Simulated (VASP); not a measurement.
# TlS (Pm-3m) in VASP: single point with PBEsol+D3(BJ)

Aim: the single point of TlS with PBEsol+D3(BJ).

Program: VASP 6.6.1. These are calculated values, not measurements. Logs are shortened: lines on timing, memory, paths and dates and some standing lists are left out, and cuts for length are marked.

**1. The crystal as given**

Symmetry: Pm-3m, No. 221, cubic system. The conventional cell has a = 3.596 Å, b = 3.596 Å, c = 3.596 Å, α = 90.00°, β = 90.00°, γ = 90.00°. Around Tl (site symmetry m-3m) lie 8 S at 3.11 Å. Around S (site symmetry m-3m) lie 8 Tl at 3.11 Å.

The cell comes from a database or a generator and needn't be the stable form of this composition.

**2. Single point, PBEsol+D3(BJ), collinear spin, zero start**

INCAR reads:

```
SYSTEM = TlS
  PREC = Accurate
  ENCUT = 520
  EDIFF = 1E-6
  ISMEAR = -1
  SIGMA = 0.05
  LREAL = .False.
  LASPH = .True.
  NELM = 150
  ALGO = Normal
  ISIF = 2
  LWAVE = .False.
  LCHARG = .True.
  ISPIN = 2
  MAGMOM = 0 0
  LORBIT = 11
  GGA = PS
  IVDW = 12
  LELF = .True.
  LVHAR = .True.
  NBANDS = 20
```

KPOINTS reads:

```
regular mesh
0
Gamma
  7 7 7
  0 0 0
```

POSCAR reads:

```
TlS
1.0
    3.5956350000      0.0000000000      0.0000000000
    0.0000000000      3.5956350000      0.0000000000
    0.0000000000      0.0000000000      3.5956350000
Tl S
1 1
Direct
    0.5000000000      0.5000000000      0.5000000000
    0.0000000000      0.0000000000      0.0000000000
```

Potentials or basis: VASP PAW PBE potentials, release 64 (Tl_d, S).

The run is started by

```console
> cat potpaw_PBE.64/Tl_d/POTCAR potpaw_PBE.64/S/POTCAR > POTCAR
> mpirun -np 1 vasp_std > vasp.out
```

OUTCAR:

```text
SYSTEM = TlS
   PREC = Accurate
   ENCUT = 520
   EDIFF = 1E-6
   ISMEAR = -1
   LREAL = .False.
   LASPH = .True.
   NELM = 150
   ISIF = 2
   ISPIN = 2
   LORBIT = 11
   GGA = PS
   IVDW = 12
 IVDW          = 12

 ion  position               nearest neighbor table
   1  0.500  0.500  0.500-   2 3.11   2 3.11   2 3.11   2 3.11   2 3.11   2 3.11   2 3.11   2 3.11

   2  0.000  0.000  0.000-   1 3.11   1 3.11   1 3.11   1 3.11   1 3.11   1 3.11   1 3.11   1 3.11

  LATTYP: Found a simple cubic cell.
 ALAT       =     3.5956350000

  Lattice vectors:

 A1 = (   3.5956350000,   0.0000000000,   0.0000000000)
 A2 = (   0.0000000000,   3.5956350000,   0.0000000000)
 A3 = (   0.0000000000,   0.0000000000,   3.5956350000)

Analysis of symmetry for initial positions (statically):
=====================================================================
 Subroutine PRICEL returns:
 Original cell was already a primitive cell.

 Routine SETGRP: Setting up the symmetry group for a
 simple cubic supercell.

 Subroutine GETGRP returns: Found 48 space group operations
 (whereof 48 operations were pure point group operations)
 out of a pool of 48 trial point group operations.

The static configuration has the point symmetry O_h .

Analysis of symmetry for dynamics (positions and initial velocities):
=====================================================================
 Subroutine PRICEL returns:
 Original cell was already a primitive cell.

 Routine SETGRP: Setting up the symmetry group for a
 simple cubic supercell.

 Subroutine GETGRP returns: Found 48 space group operations
 (whereof 48 operations were pure point group operations)
 out of a pool of 48 trial point group operations.

The dynamic configuration has the point symmetry O_h .

Analysis of structural, dynamic, and magnetic symmetry:
=====================================================================
 Subroutine PRICEL returns:
 Original cell was already a primitive cell.

 Routine SETGRP: Setting up the symmetry group for a
 simple cubic supercell.

 Subroutine GETGRP returns: Found 48 space group operations
 (whereof 48 operations were pure point group operations)
 out of a pool of 48 trial point group operations.

The overall configuration has the point symmetry O_h .

 Subroutine INISYM returns: Found 48 space group operations
 (whereof 48 operations are pure point group operations),
 and found     1 'primitive' translations

[... 111 lines left out ...]
  Fermi-wavevector in a.u.,A,eV,Ry     =   1.214928  2.295880 20.082870  1.476049
  Thomas-Fermi vector in A             =   2.350331
   LORBIT       =     11    0 simple, 1 ext, 2 COOP (PROOUT), +10 PAW based schemes
   GGA     = PS    functional components
   LHFCALC =     F    Hartree Fock is set to
   AEXX    =    0.0000 exact exchange contribution
   IVDW    =    12    specifies the selected vdW correction
   LEPSILON=     F    determine dielectric tensor
   LRPA    =     F    only Hartree local field effects (RPA)
 spin polarized calculation
  energy-cutoff  :      520.00
  volume of cell :       46.49
 maximum number of plane-waves:      1273
 NGX is ok and might be reduce to    28
   NGX = 13   NGY = 13   NGZ = 13

 number of electron      18.9999995 magnetization      -0.0000007

 number of electron      18.9999995 magnetization       0.0000002

 Free energy of the ion-electron system (eV)
  ---------------------------------------------------
  ext. energy  EPLUGINS =         0.00000000
  ---------------------------------------------------
  free energy    TOTEN  =        -7.01814210 eV

  energy without entropy =       -7.00601295  energy(sigma->0) =       -7.01207752

 E-fermi :   5.2071     XC(G=0): -10.4598

 val. band max:        5.1851630822   @ k =   0.4286   0.4286   0.0000
 cond. band min:       5.3077064607   @ k =   0.1429   0.1429   0.0000
 fundamental gap:      0.1225433785
 Fermi energy:         5.2070556499

 spin component 1

 k-point     1 :       0.0000    0.0000    0.0000
  band No.  band energies     occupation
      1      -7.4980      1.00000
      2      -5.4629      1.00000
      3      -5.4629      1.00000
      4      -5.0444      1.00000
      5      -5.0444      1.00000
      6      -5.0444      1.00000
[... 436 lines left out ...]
      6      -4.9282      1.00000
[... 12 lines left out ...]
     19      23.5739      0.00000
     20      23.6180      0.00000
 Fermi energy:         5.2070556499

 spin component 2

 k-point     1 :       0.0000    0.0000    0.0000
  band No.  band energies     occupation
      1      -7.4980      1.00000
      2      -5.4629      1.00000
      3      -5.4629      1.00000
      4      -5.0444      1.00000
      5      -5.0444      1.00000
      6      -5.0444      1.00000
[... 449 lines left out ...]
     19      23.5739      0.00000
     20      23.6031      0.00000

------------------------ aborting loop because EDIFF is reached ----------------------------------------

 Edisp (eV)   -0.65410

 E8    (eV) :    -0.4453

  FORCE on cell =-STRESS in cart. coord.  units (eV):
  Direction    XX          YY          ZZ          XY          YZ          ZX
  --------------------------------------------------------------------------------------
  -------------------------------------------------------------------------------------
  Total      -1.70249    -1.70249    -1.70249    -0.00000    -0.00000     0.00000
  in kB     -58.67706   -58.67706   -58.67706    -0.00000    -0.00000     0.00000
  external pressure =      -58.68 kB  Pullay stress =        0.00 kB

 VOLUME and BASIS-vectors are now :
 -----------------------------------------------------------------------------
  energy-cutoff  :      520.00
  volume of cell :       46.49
      direct lattice vectors                 reciprocal lattice vectors
     3.595635000  0.000000000  0.000000000     0.278114992  0.000000000  0.000000000
     0.000000000  3.595635000  0.000000000     0.000000000  0.278114992  0.000000000
     0.000000000  0.000000000  3.595635000     0.000000000  0.000000000  0.278114992

 POSITION                                       TOTAL-FORCE (eV/Angst)
 -----------------------------------------------------------------------------------
      1.79782      1.79782      1.79782         0.000000      0.000000      0.000000
      0.00000      0.00000      0.00000         0.000000      0.000000      0.000000
 -----------------------------------------------------------------------------------
    total drift:                                0.000000      0.000000      0.000000

  FREE ENERGIE OF THE ION-ELECTRON SYSTEM (eV)
  ---------------------------------------------------
  free  energy   TOTEN  =        -7.6722373327 eV

  energy  without entropy=       -7.6601081832  energy(sigma->0) =       -7.66617276

 total charge

# of ion       s       p       d       tot
------------------------------------------
    1        1.134   0.272   9.684  11.091
    2        1.373   2.206   0.000   3.580
--------------------------------------------------
tot          2.507   2.479   9.684  14.670

 magnetization (x)

# of ion       s       p       d       tot
------------------------------------------
    1       -0.000   0.000  -0.000  -0.000
    2        0.000   0.000   0.000   0.000
--------------------------------------------------
tot         -0.000   0.000  -0.000   0.000
```

Wall time 19 s (1 thread of Intel Xeon Platinum 8488C (Sapphire Rapids), shared host); peak memory 0.19 GiB.

Results:

| Quantity | Value |
| --- | --- |
| Free energy | -7.6722 eV |
| Pressure | -5.9 GPa |
| Band gap on the k mesh | none (metal or under the smearing width) |
| Net moment | 0.00 μB per cell |
| Valence electrons inside the program's atomic spheres | Tl 11.09; S 3.58 |
| Dispersion energy per atom | -0.327 eV |

Caveat: three body term missing; the PAW data sets were made with another functional, which shifts forces and pressure a little; pairwise dispersion overbinds metals, which lowers pressure and volume. Spin-orbit coupling is left out, which matters for the levels of Tl.
